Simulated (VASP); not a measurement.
# Cs2Se3 (Cmc2_1) in VASP: single point with PBE

Aim: the single point of Cs2Se3 with PBE.

All numbers are computed with VASP 6.6.1; they aren't measurements. Logs are shortened: lines on timing, memory, paths and dates and some standing lists are left out, and cuts for length are marked.

### 1 The structure

It takes space group Cmc2_1 (No. 36, orthorhombic). The conventional cell has a = 8.022 Å, b = 11.650 Å, c = 8.383 Å, α = 90.00°, β = 90.00°, γ = 90.00°. Cs (site symmetry m) is surrounded by 7 Se at 3.61 to 3.77 Å. Around Cs (site symmetry m) lie 8 Se at 3.57 to 4.08 Å. Se (site symmetry 1) is surrounded by 1 Se at 2.38 Å. Se (site symmetry m) has 2 Se at 2.38 Å as nearest neighbours.

The cell comes from a database or a generator and needn't be the stable form of this composition.

### 2 Single point, PBE

INCAR reads:

```
  PREC = Accurate
  ENCUT = 520
  EDIFF = 1E-7
  ISMEAR = 0
  SIGMA = 0.1
  LREAL = False
  LASPH = True
  NELM = 100
  ALGO = Fast
  ISIF = 2
  LWAVE = False
  LCHARG = False
  GGA = PE
  NBANDS = 47
```

KPOINTS reads:

```
Automatic mesh
0
Gamma
  4 4 2
```

POSCAR reads:

```
Cs2Se3
1.0
    4.0108399400     -5.8251385700      0.0000000000
    4.0108399400      5.8251385700      0.0000000000
    0.0000000000      0.0000000000      8.3833513300
Cs Se
4 6
Direct
    0.5804702600      0.4195297100      0.1799575200
    0.4195297100      0.5804702600      0.6799575100
    0.0976670000      0.9023330200      0.4572011800
    0.9023330200      0.0976670000      0.9572011800
    0.0718429300      0.3993787200      0.3334628300
    0.9281570900      0.6006212800      0.8334628300
    0.6006212800      0.9281570900      0.3334628300
    0.3993787200      0.0718429300      0.8334628300
    0.2078064800      0.7921935300      0.9949156600
    0.7921935300      0.2078064800      0.4949156600
```

Potentials or basis: VASP PAW PBE potentials, release 64 (Cs_sv, Se).

Launch:

```sh
> cat potpaw_PBE.64/Cs_sv/POTCAR potpaw_PBE.64/Se/POTCAR > POTCAR
> mpirun -np 1 vasp_std > vasp.out
```

OUTCAR:

```text
PREC = Accurate
   ENCUT = 520
   EDIFF = 1E-7
   ISMEAR = 0
   LREAL = False
   LASPH = True
   NELM = 100
   ISIF = 2
   GGA = PE

 ion  position               nearest neighbor table
   1  0.580  0.420  0.180-
   2  0.420  0.580  0.680-
   3  0.098  0.902  0.457-
   4  0.902  0.098  0.957-
   5  0.072  0.399  0.333-  10 2.38
   6  0.928  0.601  0.833-   9 2.38
   7  0.601  0.928  0.333-  10 2.38
   8  0.399  0.072  0.833-   9 2.38
   9  0.208  0.792  0.995-   6 2.38   8 2.38
  10  0.792  0.208  0.495-   7 2.38   5 2.38

  LATTYP: Found a base centered orthorhombic cell.
 ALAT       =     8.0216798800
 B/A-ratio  =     1.4523487990
 C/A-ratio  =     1.0450867468

  Lattice vectors:

 A1 = (   4.0108399400,  -5.8251385700,   0.0000000000)
 A2 = (   4.0108399400,   5.8251385700,   0.0000000000)
 A3 = (   0.0000000000,   0.0000000000,   8.3833513300)

Analysis of symmetry for initial positions (statically):
=====================================================================
 Subroutine PRICEL returns:
 Original cell was already a primitive cell.

 Routine SETGRP: Setting up the symmetry group for a
 base centered orthorhombic supercell.

 Subroutine GETGRP returns: Found  4 space group operations
 (whereof  2 operations were pure point group operations)
 out of a pool of  8 trial point group operations.

The static configuration has the point symmetry C_1h.
 The point group associated with its full space group is C_2v.

Analysis of symmetry for dynamics (positions and initial velocities):
=====================================================================
 Subroutine PRICEL returns:
 Original cell was already a primitive cell.

 Routine SETGRP: Setting up the symmetry group for a
 base centered orthorhombic supercell.

 Subroutine GETGRP returns: Found  4 space group operations
 (whereof  2 operations were pure point group operations)
 out of a pool of  8 trial point group operations.

The dynamic configuration has the point symmetry C_1h.
 The point group associated with its full space group is C_2v.

 Subroutine INISYM returns: Found  4 space group operations
 (whereof  2 operations are pure point group operations),
 and found     1 'primitive' translations

[... 105 lines left out ...]
   ISIF   =      2    stress and relaxation
   ISYM   =      2    0-nonsym 1-usesym 2-fastsym
   POTIM  = 0.5000    time-step for ionic-motion
   TEBEG  =    0.0;   TEEND  =   0.0 temperature during run
   PSTRESS=    0.0 pullay stress
   NELECT =      72.0000    total number of electrons
   NUPDOWN=      -1.0000    fix difference up-down
   EMIN   =  10.00;   EMAX   =-10.00  energy-range for DOS
   EFERMI =   0.00;   METHOD = LEGACY
   ISMEAR =     0;   SIGMA  =   0.10  broadening in eV -4-tet -1-fermi 0-gaus
   EFERMI_NEDOS =   21; number of points for ismear=-14 and -15
   IALGO  =     68    algorithm
   IMIX   =      4    mixing-type and parameters
     AMIX     =   0.40;   BMIX     =  1.00
     AMIX_MAG =   1.60;   BMIX_MAG =  1.00
  volume/ion in A,a.u.               =      39.17       264.35
  Fermi-wavevector in a.u.,A,eV,Ry     =   0.930799  1.758955 11.787908  0.866387
  Thomas-Fermi vector in A             =   2.057225
   LORBIT       =      0    0 simple, 1 ext, 2 COOP (PROOUT), +10 PAW based schemes
   GGA     = PE    functional components
   LHFCALC =     F    Hartree Fock is set to
   AEXX    =    0.0000 exact exchange contribution
   IVDW    =     0    specifies the selected vdW correction
   LEPSILON=     F    determine dielectric tensor
   LRPA    =     F    only Hartree local field effects (RPA)
 non-spin polarized calculation
 RMM-DIIS sequential band-by-band and
 Gauss-broadening in eV      SIGMA  =   0.10
  energy-cutoff  :      520.00
  volume of cell :      391.73
 maximum number of plane-waves:     10581
 NGX is ok and might be reduce to    54
   NGX = 27   NGY = 27   NGZ = 31

 number of electron      71.9999999 magnetization

 Free energy of the ion-electron system (eV)
  ---------------------------------------------------
  ext. energy  EPLUGINS =         0.00000000
  ---------------------------------------------------
  free energy    TOTEN  =       -32.79254462 eV

  energy without entropy =      -32.79254462  energy(sigma->0) =      -32.79254462

 E-fermi :   1.7421     XC(G=0):  -7.8842

 val. band max:        1.3243251505   @ k =   0.2500   0.2500   0.0000
 cond. band min:       2.1434167966   @ k =   0.5000   0.5000   0.0000
 fundamental gap:      0.8190916461
 Fermi energy:         1.7421198186

 k-point     1 :       0.0000    0.0000    0.0000
  band No.  band energies     occupation
      1     -20.1814      2.00000
      2     -20.1566      2.00000
      3     -19.8354      2.00000
      4     -19.8222      2.00000
      5     -12.9658      2.00000
      6     -12.9012      2.00000
[... 689 lines left out ...]
     46       6.0302      0.00000
     47       6.4744      0.00000

------------------------ aborting loop because EDIFF is reached ----------------------------------------

  FORCE on cell =-STRESS in cart. coord.  units (eV):
  Direction    XX          YY          ZZ          XY          YZ          ZX
  --------------------------------------------------------------------------------------
  -------------------------------------------------------------------------------------
  Total        2.6503728      1.2289220      1.6701189      0.0000000      0.0000000      0.0000000
  in kB       10.8399752      5.0262682      6.8307550      0.0000000      0.0000000      0.0000000
  external PRESSURE =       7.5656661 kB  Pullay stress =       0.0000000 kB

 VOLUME and BASIS-vectors are now :
 -----------------------------------------------------------------------------
  energy-cutoff  :      520.00
  volume of cell :      391.73
      direct lattice vectors                 reciprocal lattice vectors
     4.010839940 -5.825138570  0.000000000     0.124662167 -0.085834868  0.000000000
     4.010839940  5.825138570  0.000000000     0.124662167  0.085834868  0.000000000
     0.000000000  0.000000000  8.383351330     0.000000000  0.000000000  0.119284038

 POSITION                                       TOTAL-FORCE (eV/Angst)
 -----------------------------------------------------------------------------------
      4.01084     -0.93750      1.50865         0.000000     -0.001484     -0.005365
      4.01084      0.93750      5.70032         0.000000      0.001484     -0.005365
      4.01084      4.68729      3.83288         0.000000     -0.006271      0.000718
      4.01084     -4.68729      8.02455         0.000000      0.006271      0.000718
      1.88999      1.90794      2.79554         0.215330     -0.051219     -0.129510
      6.13169     -1.90794      6.98721        -0.215330      0.051219     -0.129510
      6.13169      1.90794      2.79554        -0.215330     -0.051219     -0.129510
      1.88999     -1.90794      6.98721         0.215330      0.051219     -0.129510
      4.01084      3.40414      8.34073         0.000000     -0.107192      0.263668
      4.01084     -3.40414      4.14905         0.000000      0.107192      0.263668
 -----------------------------------------------------------------------------------
    total drift:                                0.000140     -0.000110     -0.000230

  FREE ENERGIE OF THE ION-ELECTRON SYSTEM (eV)
  ---------------------------------------------------
  free  energy   TOTEN  =       -32.7925446154 eV

  energy  without entropy=      -32.7925446151  energy(sigma->0) =      -32.79254462
```

stdout:

```text
POSCAR found type information on POSCAR CsSe
 POSCAR found :  2 types and      10 ions
 scaLAPACK will be used
 LDA part: xc-table for (Slater+PW92), standard interpolation
 POSCAR, INCAR and KPOINTS ok, starting setup
 FFT: planning ... GRIDC
 FFT: planning ... GRID_SOFT
 FFT: planning ... GRID
 WAVECAR not read
 entering main loop
```

Run time: 5.7 min. Hardware: 1 thread of Intel Xeon Platinum 8375C at 2.90GHz (Ice Lake), shared host; peak memory 0.56 GiB.

What came out:

| Quantity | Value |
| --- | --- |
| Free energy | -32.7925 eV |
| Pressure | 0.8 GPa |
| Largest force | 0.285 eV/Å |
| Band gap on the k mesh | 0.82 eV, indirect (least direct gap 0.89 eV) |

Forces in eV/Å, atoms in the order of the input:
```
Cs   0.000 -0.001 -0.005
Cs   0.000  0.001 -0.005
Cs   0.000 -0.006  0.001
Cs   0.000  0.006  0.001
Se   0.215 -0.051 -0.130
Se  -0.215  0.051 -0.130
Se  -0.215 -0.051 -0.130
Se   0.215  0.051 -0.130
Se   0.000 -0.107  0.264
Se   0.000  0.107  0.264
```

Stress tensor (GPa, compression positive):
```
1.08 0.00 0.00
0.00 0.50 0.00
0.00 0.00 0.68
```

Caveat: spin-orbit coupling is left out, which moves the levels of the heavy elements.
